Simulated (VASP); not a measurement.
# SbAs: accuracy against cost in the PAW data sets and SCF threshold

Aim: find what the PAW data sets and SCF threshold change for SbAs, and what they cost. The series runs use LDA. The PAW data sets tried: minimal 64: Sb As; recommended 54: Sb As; semicore 64: Sb As_d; gw 64: Sb_d_GW As_GW. The SCF threshold tried: EDIFF = 0.01; EDIFF = 0.001; EDIFF = 1E-04; EDIFF = 1E-05; EDIFF = 1E-06; EDIFF = 1E-08. The start is a computed cell from the Materials Project.

Program: VASP 6.6.1. Level of theory: LDA; plane waves and PAW (Sb, As), in the first sound run; inputs show where later runs differ. Results are calculated unless marked as measured.

### 1. Set-up

Symmetry: R3m, No. 160, trigonal system. Conventional cell: a = 4.065 Å, b = 4.065 Å, c = 11.150 Å, α = 90.00°, β = 90.00°, γ = 120.00°. Sb has 6 As at 2.73 to 3.30 Å nearest. Nearest to As lie 6 Sb at 2.73 to 3.30 Å. Farther neighbours are not listed.

### 2. PAW data sets: minimal 64: Sb As

Data sets differ in which electrons are valence and how hard the partial waves are. LDA, the lowest rung, knows the local density alone.

File INCAR:

```
SYSTEM = SbAs
PREC = Accurate
ENCUT = 400
EDIFF = 1E-06
NELM = 100
ISMEAR = -1
SIGMA = 0.05
LREAL = .FALSE.
ALGO = Normal
GGA = CA
NBANDS = 11
LORBIT = 11
LWAVE = .FALSE.
LCHARG = .FALSE.
KPAR = 2
ISIF = 2
```

File POSCAR:

```
SbAs
1.0
    2.0327141219      1.1735880455      3.7165943000
   -2.0327141219      1.1735880455      3.7165943000
    0.0000000000     -2.3471760909      3.7165943000
Sb As
1 1
Direct
    0.2290984100      0.2290984100      0.2290984100
    0.7708995900      0.7708995900      0.7708995900
```

File KPOINTS:

```
Automatic mesh
0
Gamma
7 7 7
0 0 0
```

PAW data sets: Sb and As (PBE family, release 64).

Run with:

```console
> mpirun -np 2 vasp_std
```

Output:

```text
[banner, memory and clock lines left out]
running    2 mpi-ranks, on    1 nodes
 distrk:  each k-point on    1 cores,    2 groups
 distr:  one band on    1 cores,    1 groups

 POSCAR found type information on POSCAR SbAs
 POSCAR found :  2 types and       2 ions
|                                                                             |
|               ----> ADVICE to this user running VASP <----                  |
|                                                                             |
|     You enforced a specific xc type in the INCAR file but a different       |
|     [... a line on the potential file left out ...]
|     I HOPE YOU KNOW WHAT YOU ARE DOING!                                     |
|                                                                             |

 LDA part: xc-table for (Slater(with rela. corr.)+CA(PZ))
 , standard interpolation
 POSCAR, INCAR and KPOINTS ok, starting setup
 FFT: planning ... GRIDC
 FFT: planning ... GRID_SOFT
 FFT: planning ... GRID
 WAVECAR not read
 entering main loop
       N       E                     dE             d eps       ncg     rms          rms(c)
DAV:   1     0.263546977463E+02    0.26355E+02   -0.33451E+03   968   0.593E+02
DAV:   2    -0.870341225902E+01   -0.35058E+02   -0.34047E+02  1287   0.106E+02
DAV:   3    -0.102987991977E+02   -0.15954E+01   -0.15900E+01  1206   0.249E+01
DAV:   4    -0.103107294561E+02   -0.11930E-01   -0.11929E-01  1082   0.252E+00
DAV:   5    -0.103108407676E+02   -0.11131E-03   -0.11131E-03  1130   0.263E-01    0.294E+00
DAV:   6    -0.102307207224E+02    0.80120E-01   -0.28080E-01  1034   0.180E+00    0.178E+00
DAV:   7    -0.102220313743E+02    0.86893E-02   -0.29395E-02  1133   0.896E-01    0.676E-01
DAV:   8    -0.102196492317E+02    0.23821E-02   -0.38975E-03  1043   0.307E-01    0.802E-02
DAV:   9    -0.102195946449E+02    0.54587E-04   -0.61538E-04  1094   0.132E-01    0.366E-02
DAV:  10    -0.102195954308E+02   -0.78593E-06   -0.28716E-05  1106   0.338E-02    0.168E-02
DAV:  11    -0.102195957107E+02   -0.27986E-06   -0.10759E-05  1085   0.132E-02    0.414E-03
DAV:  12    -0.102195956551E+02    0.55574E-07   -0.83217E-07   550   0.518E-03
   1 F= -.10219596E+02 E0= -.10218491E+02  d E =-.221014E-02
```

Wall time 19 s (2 MPI ranks of AMD EPYC 7R43, shared host); peak memory 0.24 GiB; 36 s of CPU time.

Lines that name or quote the potential files are left out of all logs, and their timing lines are given in words.

From OUTCAR (step 2):

```text
ion  position               nearest neighbor table
   1  0.229  0.229  0.229-   2 2.73   2 2.73   2 2.73   2 3.30   2 3.30   2 3.30
   2  0.771  0.771  0.771-   1 2.73   1 2.73   1 2.73   1 3.30   1 3.30   1 3.30

  LATTYP: Found a trigonal (rhomboedric) cell.
 ALAT       =     4.3957148216
 COS(alpha) =     0.5723154261

 Subroutine GETGRP returns: Found  6 space group operations
 (whereof  6 operations were pure point group operations)

The static configuration has the point symmetry C_3v.

 Found     44 irreducible k-points:

   k-points           NKPTS =     44   k-points in BZ     NKDIM =     44   number of bands    NBANDS=     11

   dimension x,y,z NGX =    30 NGY =   30 NGZ =   30
   dimension x,y,z NGXF=    60 NGYF=   60 NGZF=   60

   ENCUT  =  400.0 eV  29.40 Ry    5.42 a.u.   7.17  7.17  7.17*2*pi/ulx,y,z

   NELECT =      10.0000    total number of electrons

 k-points in reciprocal lattice and weights: Automatic mesh
   0.00000000  0.00000000  0.00000000       0.003
   0.14285714 -0.00000000  0.00000000       0.017
   0.28571429  0.00000000  0.00000000       0.017
   0.42857143  0.00000000  0.00000000       0.017
   0.14285714  0.14285714  0.00000000       0.017
   0.28571429  0.14285714  0.00000000       0.035
   0.42857143  0.14285714  0.00000000       0.035
  -0.42857143  0.14285714 -0.00000000       0.035
  -0.28571429  0.14285714 -0.00000000       0.035
[...]
0.42857143  0.42857143  0.42857143       0.006
  -0.42857143  0.42857143  0.42857143       0.017

 average (electrostatic) potential at core
       1 -86.8147       2 -48.7097

 E-fermi :   5.8821

 k-point     1 :       0.0000    0.0000    0.0000
  band No.  band energies     occupation
      1      -7.7235      2.00000
      2       0.3035      2.00000
      3       3.6309      2.00000
      4       4.0785      2.00000
      5       4.0785      2.00000
      6       7.7227      0.00000
      7       8.7008      0.00000
      8       8.7008      0.00000
      9      11.9379      0.00000
     10      11.9379      0.00000
    ...

 k-point     2 :       0.1429   -0.0000    0.0000
  band No.  band energies     occupation
      1      -7.4906      2.00000
      2      -0.4501      2.00000
      3       3.6561      2.00000
      4       3.9600      2.00000
      5       4.1717      2.00000
      6       7.7515      0.00000
      7       8.1837      0.00000
      8       8.3544      0.00000
      9      11.0526      0.00000
     10      11.6266      0.00000
    ...

 k-point     3 :       0.2857    0.0000    0.0000
  band No.  band energies     occupation
      1      -6.8127      2.00000
      2      -2.0515      2.00000
      3       3.5233      2.00000
      4       3.7370      2.00000
      5       4.6590      2.00000
      6       6.8195      0.00000
      7       7.3055      0.00000
      8       7.5834      0.00000
      9      11.5266      0.00000
     10      12.3219      0.00000
    ...

  Total       -0.7617206     -0.7617206     -1.1351004      0.0000000     -0.0000000      0.0000000
  in kB      -22.9412931    -22.9412931    -34.1866430      0.0000000     -0.0000000      0.0000000
  external PRESSURE =     -26.6897431 kB  Pullay stress =       0.0000000 kB

  energy-cutoff  :      400.00
  volume of cell :       53.20
      direct lattice vectors                 reciprocal lattice vectors
     2.032714122  1.173588046  3.716594300     0.245976547  0.142014625  0.089687845
    -2.032714122  1.173588046  3.716594300    -0.245976547  0.142014625  0.089687845
     0.000000000 -2.347176091  3.716594300     0.000000000 -0.284029251  0.089687845

 POSITION                                       TOTAL-FORCE (eV/Angst)
 -----------------------------------------------------------------------------------
      0.00000      0.00000      2.55440         0.000000      0.000000      0.075935
      0.00000      0.00000      8.59536         0.000000     -0.000000     -0.075935
 -----------------------------------------------------------------------------------
    total drift:                                0.000000      0.000000      0.000229

  FREE ENERGIE OF THE ION-ELECTRON SYSTEM (eV)
  ---------------------------------------------------
  free  energy   TOTEN  =       -10.2195956551 eV

  energy  without entropy=      -10.2173855111  energy(sigma->0) =      -10.21849058

 total charge
# of ion       s       p       d       tot
------------------------------------------
    1        1.240   1.107   0.040   2.387
    2        1.306   1.375   0.034   2.715
--------------------------------------------------
tot          2.546   2.482   0.074   5.102

[... 3 further parts left out ...]
```

The gap is read on the k-mesh alone, so it is an upper bound where the band edges lie off the mesh. Spin-orbit coupling is off here; with elements this heavy it splits and shifts levels by tenths of an eV or more. The PAW data sets were made with PBE, though LDA sets exist; this is a small mismatch.

Numbers from this step:

```yaml
scf_cycles: 12
electrons: 10
bands: 11
irreducible_k_points: 44
symmetry_operations: 6
free_energy_toten: -10.22 eV
energy_at_zero_smearing: -10.22 eV
fermi_energy: 5.882 eV
pressure: -2.669 GPa
metallic: no
valence_top_at_k: 0.4286, 0.2857, 0.2857
conduction_bottom_at_k: 0.4286, 0, 0
least_direct_gap_at_k: 0.4286, 0.1429, 0.1429
gap_on_the_k_mesh: 0.09610 eV
least_direct_gap_on_the_k_mesh: 0.5571 eV
```

The series starts at -5.1092 eV an atom and -2.67 GPa, after 12 cycles in 19 s.

### 3. PAW data sets: recommended 54: Sb As

INCAR is that of step 2.

POSCAR is that of step 2.

KPOINTS is that of step 2.

Potentials, in the order of the species: Sb and As (PBE family, release 54).

Run with:

```console
> mpirun -np 2 vasp_std
```

Output:

```text
[banner, memory and clock lines left out]
running    2 mpi-ranks, on    1 nodes
[...]
[... a notice as in an earlier step ...]

 LDA part: xc-table for (Slater(with rela. corr.)+CA(PZ))
 , standard interpolation
 POSCAR, INCAR and KPOINTS ok, starting setup
[...]
entering main loop
       N       E                     dE             d eps       ncg     rms          rms(c)
[... 12 cycles as in an earlier step ...]
   1 F= -.10219596E+02 E0= -.10218491E+02  d E =-.221014E-02
```

It took 18 s on 2 MPI ranks; peak memory 0.25 GiB.

Parts of OUTCAR (step 3):

```text
[... 6 parts as in an earlier step ...]

[... 1 further part left out ...]
[key lines of the parts left out:]
E-fermi :   5.8821
```

With 10 valence electrons the pressure is -2.67 GPa, +0.00 GPa from the first of the series, after 12 cycles in 18 s.

### 4. PAW data sets: semicore 64: Sb As d

This step: LDA; plane waves and PAW (Sb, As_d) (VASP 6.6.1).

INCAR: that of step 3 with these lines changed.

```diff
@@ -10,3 +10,3 @@
 GGA = CA
-NBANDS = 11
+NBANDS = 16
 LORBIT = 11
```

POSCAR is that of step 3.

KPOINTS is that of step 3.

PAW data sets: Sb and As_d (PBE family, release 64).

Run with:

```console
> mpirun -np 2 vasp_std
```

Output:

```text
[... set-up lines as in an earlier step ...]
 entering main loop
       N       E                     dE             d eps       ncg     rms          rms(c)
DAV:   1     0.110211140692E+03    0.11021E+03   -0.83273E+03  1568   0.424E+03
DAV:   2     0.401002984963E+01   -0.10620E+03   -0.10325E+03  1624   0.627E+02
DAV:   3    -0.971189578072E+01   -0.13722E+02   -0.13676E+02  1640   0.105E+02
DAV:   4    -0.103192716159E+02   -0.60738E+00   -0.60728E+00  1768   0.246E+01
[...]
DAV:   9    -0.102497714317E+02    0.41324E-04   -0.41517E-04  1808   0.233E-01    0.325E-02
DAV:  10    -0.102497700144E+02    0.14173E-05   -0.40108E-05  1976   0.888E-02    0.801E-03
DAV:  11    -0.102497703164E+02   -0.30200E-06   -0.30246E-06  1744   0.186E-02
   1 F= -.10249770E+02 E0= -.10248659E+02  d E =-.222341E-02
```

The job ended after 29 s (2 MPI ranks; peak memory 0.25 GiB).

From OUTCAR (step 4):

```text
  Total       -0.8978729     -0.8978729     -1.2551745      0.0000000     -0.0000000      0.0000000
  in kB      -27.0418913    -27.0418913    -37.8030025      0.0000000     -0.0000000      0.0000000
  external PRESSURE =     -30.6289283 kB  Pullay stress =       0.0000000 kB

 POSITION                                       TOTAL-FORCE (eV/Angst)
 -----------------------------------------------------------------------------------
      0.00000      0.00000      2.55440         0.000000      0.000000      0.050891
      0.00000      0.00000      8.59536         0.000000     -0.000000     -0.050891
 -----------------------------------------------------------------------------------
    total drift:                               -0.000000      0.000001      0.001371

  FREE ENERGIE OF THE ION-ELECTRON SYSTEM (eV)
  ---------------------------------------------------
  free  energy   TOTEN  =       -10.2497703164 eV

  energy  without entropy=      -10.2475469053  energy(sigma->0) =      -10.24865861

[... 1 part as in an earlier step ...]

[... 2 further parts left out ...]
[key lines of the parts left out:]
E-fermi :   5.2003
```

With 20 valence electrons the pressure is -3.06 GPa, -0.39 GPa from the first of the series, after 11 cycles in 29 s.

### 5. PAW data sets: GW 64: Sb d GW As GW

This step: LDA; plane waves and PAW (Sb_d_GW, As_GW) (VASP 6.6.1).

INCAR is that of step 4.

POSCAR is that of step 4.

KPOINTS is that of step 4.

The projector-augmented-wave data sets are Sb_d_GW and As_GW (PBE family, release 64).

Run with:

```console
> mpirun -np 2 vasp_std
```

Output:

```text
[... set-up lines as in an earlier step ...]
 entering main loop
       N       E                     dE             d eps       ncg     rms          rms(c)
DAV:   1     0.106164390267E+03    0.10616E+03   -0.66250E+03  1608   0.929E+03
DAV:   2    -0.182309462355E+00   -0.10635E+03   -0.10370E+03  2448   0.855E+02
DAV:   3    -0.100713447585E+02   -0.98890E+01   -0.98725E+01  2128   0.105E+02
DAV:   4    -0.103356346218E+02   -0.26429E+00   -0.26417E+00  1800   0.140E+01
[...]
DAV:   9    -0.102647240022E+02    0.24306E-04   -0.64221E-04  2328   0.466E-01    0.212E-02
DAV:  10    -0.102647243724E+02   -0.37023E-06   -0.37018E-05  2040   0.241E-01    0.602E-03
DAV:  11    -0.102647244869E+02   -0.11452E-06   -0.41857E-06  1952   0.207E-02
   1 F= -.10264724E+02 E0= -.10263570E+02  d E =-.230853E-02
```

Elapsed: 35 s, on 2 MPI ranks; peak memory 0.26 GiB; 68 s of CPU time.

From OUTCAR (step 5):

```text
  Total       -0.9233101     -0.9233101     -1.2552340      0.0000000     -0.0000000      0.0000000
  in kB      -27.8080021    -27.8080021    -37.8047954      0.0000000     -0.0000000      0.0000000
  external PRESSURE =     -31.1402665 kB  Pullay stress =       0.0000000 kB

 POSITION                                       TOTAL-FORCE (eV/Angst)
 -----------------------------------------------------------------------------------
      0.00000      0.00000      2.55440         0.000000      0.000000      0.025195
      0.00000      0.00000      8.59536         0.000000     -0.000000     -0.025195
 -----------------------------------------------------------------------------------
    total drift:                                0.000000     -0.000000      0.001005

  FREE ENERGIE OF THE ION-ELECTRON SYSTEM (eV)
  ---------------------------------------------------
  free  energy   TOTEN  =       -10.2647244869 eV

  energy  without entropy=      -10.2624159585  energy(sigma->0) =      -10.26357022

[... 2 parts as in an earlier step ...]

[... 1 further part left out ...]
[key lines of the parts left out:]
E-fermi :   4.7735
```

With 20 valence electrons the pressure is -3.11 GPa, -0.45 GPa from the first of the series, after 11 cycles in 35 s.

### 6. The PAW data sets series as a table

This step: convergence of LDA results with the datasets; plane waves and PAW (VASP 6.6.1).

This step runs nothing: it gathers the runs above.

Differences are taken from the run with minimal 64: Sb As. Results of the series, by row:

```csv
setting,status,pressure (GPa),largest force difference (meV/Å),gap (eV),SCF cycles,wall time (s)
"minimal 64: Sb As, 400 eV",converged,-2.669,0,0.0961,12,19
"recommended 54: Sb As, 400 eV",converged,-2.669,0,0.0961,12,18
"semicore 64: Sb As_d, 400 eV",converged,-3.063,25.04,0.0944,11,29
"gw 64: Sb_d_GW As_GW, 400 eV",converged,-3.114,50.74,0.0813,11,35
```

### 7. SCF threshold: EDIFF = 0.01

This step: LDA; plane waves and PAW (Sb, As) (VASP 6.6.1).

EDIFF stops the electronic loop; forces need it tighter than energies do.

INCAR: that of step 5 with these lines changed.

```diff
@@ -3,3 +3,3 @@
 ENCUT = 400
-EDIFF = 1E-06
+EDIFF = 0.01
 NELM = 100
@@ -10,3 +10,3 @@
 GGA = CA
-NBANDS = 16
+NBANDS = 11
 LORBIT = 11
```

POSCAR is that of step 5.

KPOINTS is that of step 5.

The projector-augmented-wave data sets are Sb and As (PBE family, release 64).

Run with:

```console
> mpirun -np 2 vasp_std
```

Output:

```text
[... set-up lines as in an earlier step ...]
 entering main loop
       N       E                     dE             d eps       ncg     rms          rms(c)
[... 4 cycles as in an earlier step ...]
DAV:   5    -0.103108290456E+02   -0.99590E-04   -0.99587E-04   860   0.263E-01    0.295E+00
DAV:   6    -0.102307084903E+02    0.80121E-01   -0.28067E-01  1034   0.180E+00    0.178E+00
DAV:   7    -0.102220231854E+02    0.86853E-02   -0.29493E-02   911   0.899E-01
   1 F= -.10222023E+02 E0= -.10220903E+02  d E =-.224121E-02
```

The job ended after 12 s (2 MPI ranks; peak memory 0.25 GiB).

From OUTCAR (step 7):

```text
   NELECT =      10.0000    total number of electrons

 E-fermi :   5.8662

 k-point     1 :       0.0000    0.0000    0.0000
  band No.  band energies     occupation
      1      -7.7397      2.00000
      2       0.2858      2.00000
      3       3.6129      2.00000
      4       4.0559      2.00000
      5       4.0559      2.00000
      6       7.7071      0.00000
      7       8.6831      0.00000
      8       8.6831      0.00000
      9      11.9247      0.00000
     10      11.9247      0.00000
    ...

  Total       -0.7678491     -0.7678491     -1.1146170     -0.0000000     -0.0000000      0.0000000
  in kB      -23.1258691    -23.1258691    -33.5697314     -0.0000000     -0.0000000      0.0000000
  external PRESSURE =     -26.6071565 kB  Pullay stress =       0.0000000 kB

 POSITION                                       TOTAL-FORCE (eV/Angst)
 -----------------------------------------------------------------------------------
      0.00000      0.00000      2.55440         0.000000      0.000000      0.062879
      0.00000      0.00000      8.59536         0.000000     -0.000000     -0.062879
 -----------------------------------------------------------------------------------
    total drift:                                0.000000      0.000000      0.008812

  FREE ENERGIE OF THE ION-ELECTRON SYSTEM (eV)
  ---------------------------------------------------
  free  energy   TOTEN  =       -10.2220231854 eV

  energy  without entropy=      -10.2197819784  energy(sigma->0) =      -10.22090258

[... 8 parts as in an earlier step ...]

[... 9 further parts left out ...]
```

Numbers from this step:

```
SCF cycles                     : 7
electrons                      : 10
bands                          : 11
free energy (TOTEN)            : -10.22 eV
energy at zero smearing        : -10.22 eV
Fermi energy                   : 5.866 eV
pressure                       : -2.661 GPa
gap on the k-mesh              : 0.09100 eV
least direct gap on the k-mesh : 0.5566 eV
```

The series starts at -5.1105 eV an atom and -2.66 GPa, after 7 cycles in 12 s.

### 8. SCF threshold: EDIFF = 0.001

INCAR: that of step 7 with these lines changed.

```diff
@@ -3,3 +3,3 @@
 ENCUT = 400
-EDIFF = 0.01
+EDIFF = 0.001
 NELM = 100
```

POSCAR is that of step 7.

KPOINTS is that of step 7.

Run with:

```console
> mpirun -np 2 vasp_std
```

Output:

```text
[... set-up lines as in an earlier step ...]
 entering main loop
       N       E                     dE             d eps       ncg     rms          rms(c)
[... 4 cycles as in an earlier step ...]
DAV:   5    -0.103108405321E+02   -0.11108E-03   -0.11107E-03  1122   0.263E-01    0.294E+00
DAV:   6    -0.102307207992E+02    0.80120E-01   -0.28080E-01  1034   0.180E+00    0.178E+00
DAV:   7    -0.102220312866E+02    0.86895E-02   -0.29395E-02  1133   0.896E-01    0.676E-01
DAV:   8    -0.102196429998E+02    0.23883E-02   -0.38344E-03   919   0.307E-01    0.804E-02
DAV:   9    -0.102195913426E+02    0.51657E-04   -0.62419E-04   514   0.143E-01
   1 F= -.10219591E+02 E0= -.10218488E+02  d E =-.220609E-02
```

Run time: 16 s. Hardware: 2 MPI ranks; peak memory 0.24 GiB.

Parts of OUTCAR (step 8):

```text
  Total       -0.7751832     -0.7751832     -1.1482366      0.0000000     -0.0000000      0.0000000
  in kB      -23.3467573    -23.3467573    -34.5822779      0.0000000     -0.0000000      0.0000000
  external PRESSURE =     -27.0919308 kB  Pullay stress =       0.0000000 kB

 POSITION                                       TOTAL-FORCE (eV/Angst)
 -----------------------------------------------------------------------------------
      0.00000      0.00000      2.55440         0.000000      0.000000      0.076713
      0.00000      0.00000      8.59536         0.000000     -0.000000     -0.076713
 -----------------------------------------------------------------------------------
    total drift:                                0.000000      0.000000      0.002605

  FREE ENERGIE OF THE ION-ELECTRON SYSTEM (eV)
  ---------------------------------------------------
  free  energy   TOTEN  =       -10.2195913426 eV

  energy  without entropy=      -10.2173852519  energy(sigma->0) =      -10.21848830

[... 2 parts as in an earlier step ...]

[... 1 further part left out ...]
[key lines of the parts left out:]
E-fermi :   5.8825
```

Against the run before the energy moves by +1.21 meV an atom and the pressure by -0.05 GPa, after 9 cycles in 16 s.

(Continued in part 2 of 2.)

[Lines on the potential files, build, host, timing and source positions are cut from VASP's logs without a mark.]

[Logs are printed without paths, hosts, clocks, repeated set-up lines and the standing remarks that a program may print on its own settings, such as how far it seeks lower states.]

[Hosts, paths, dates, database ids (printed as entryN), source tags and the programs' standing remarks are cut or masked in the printed files.]

[A measured line is paired with the nearest computed mode of its activity, which favours agreement.]

[In band tables of VASP the shares of atoms and orbitals are scaled to a sum of 1 inside the atoms' spheres.]
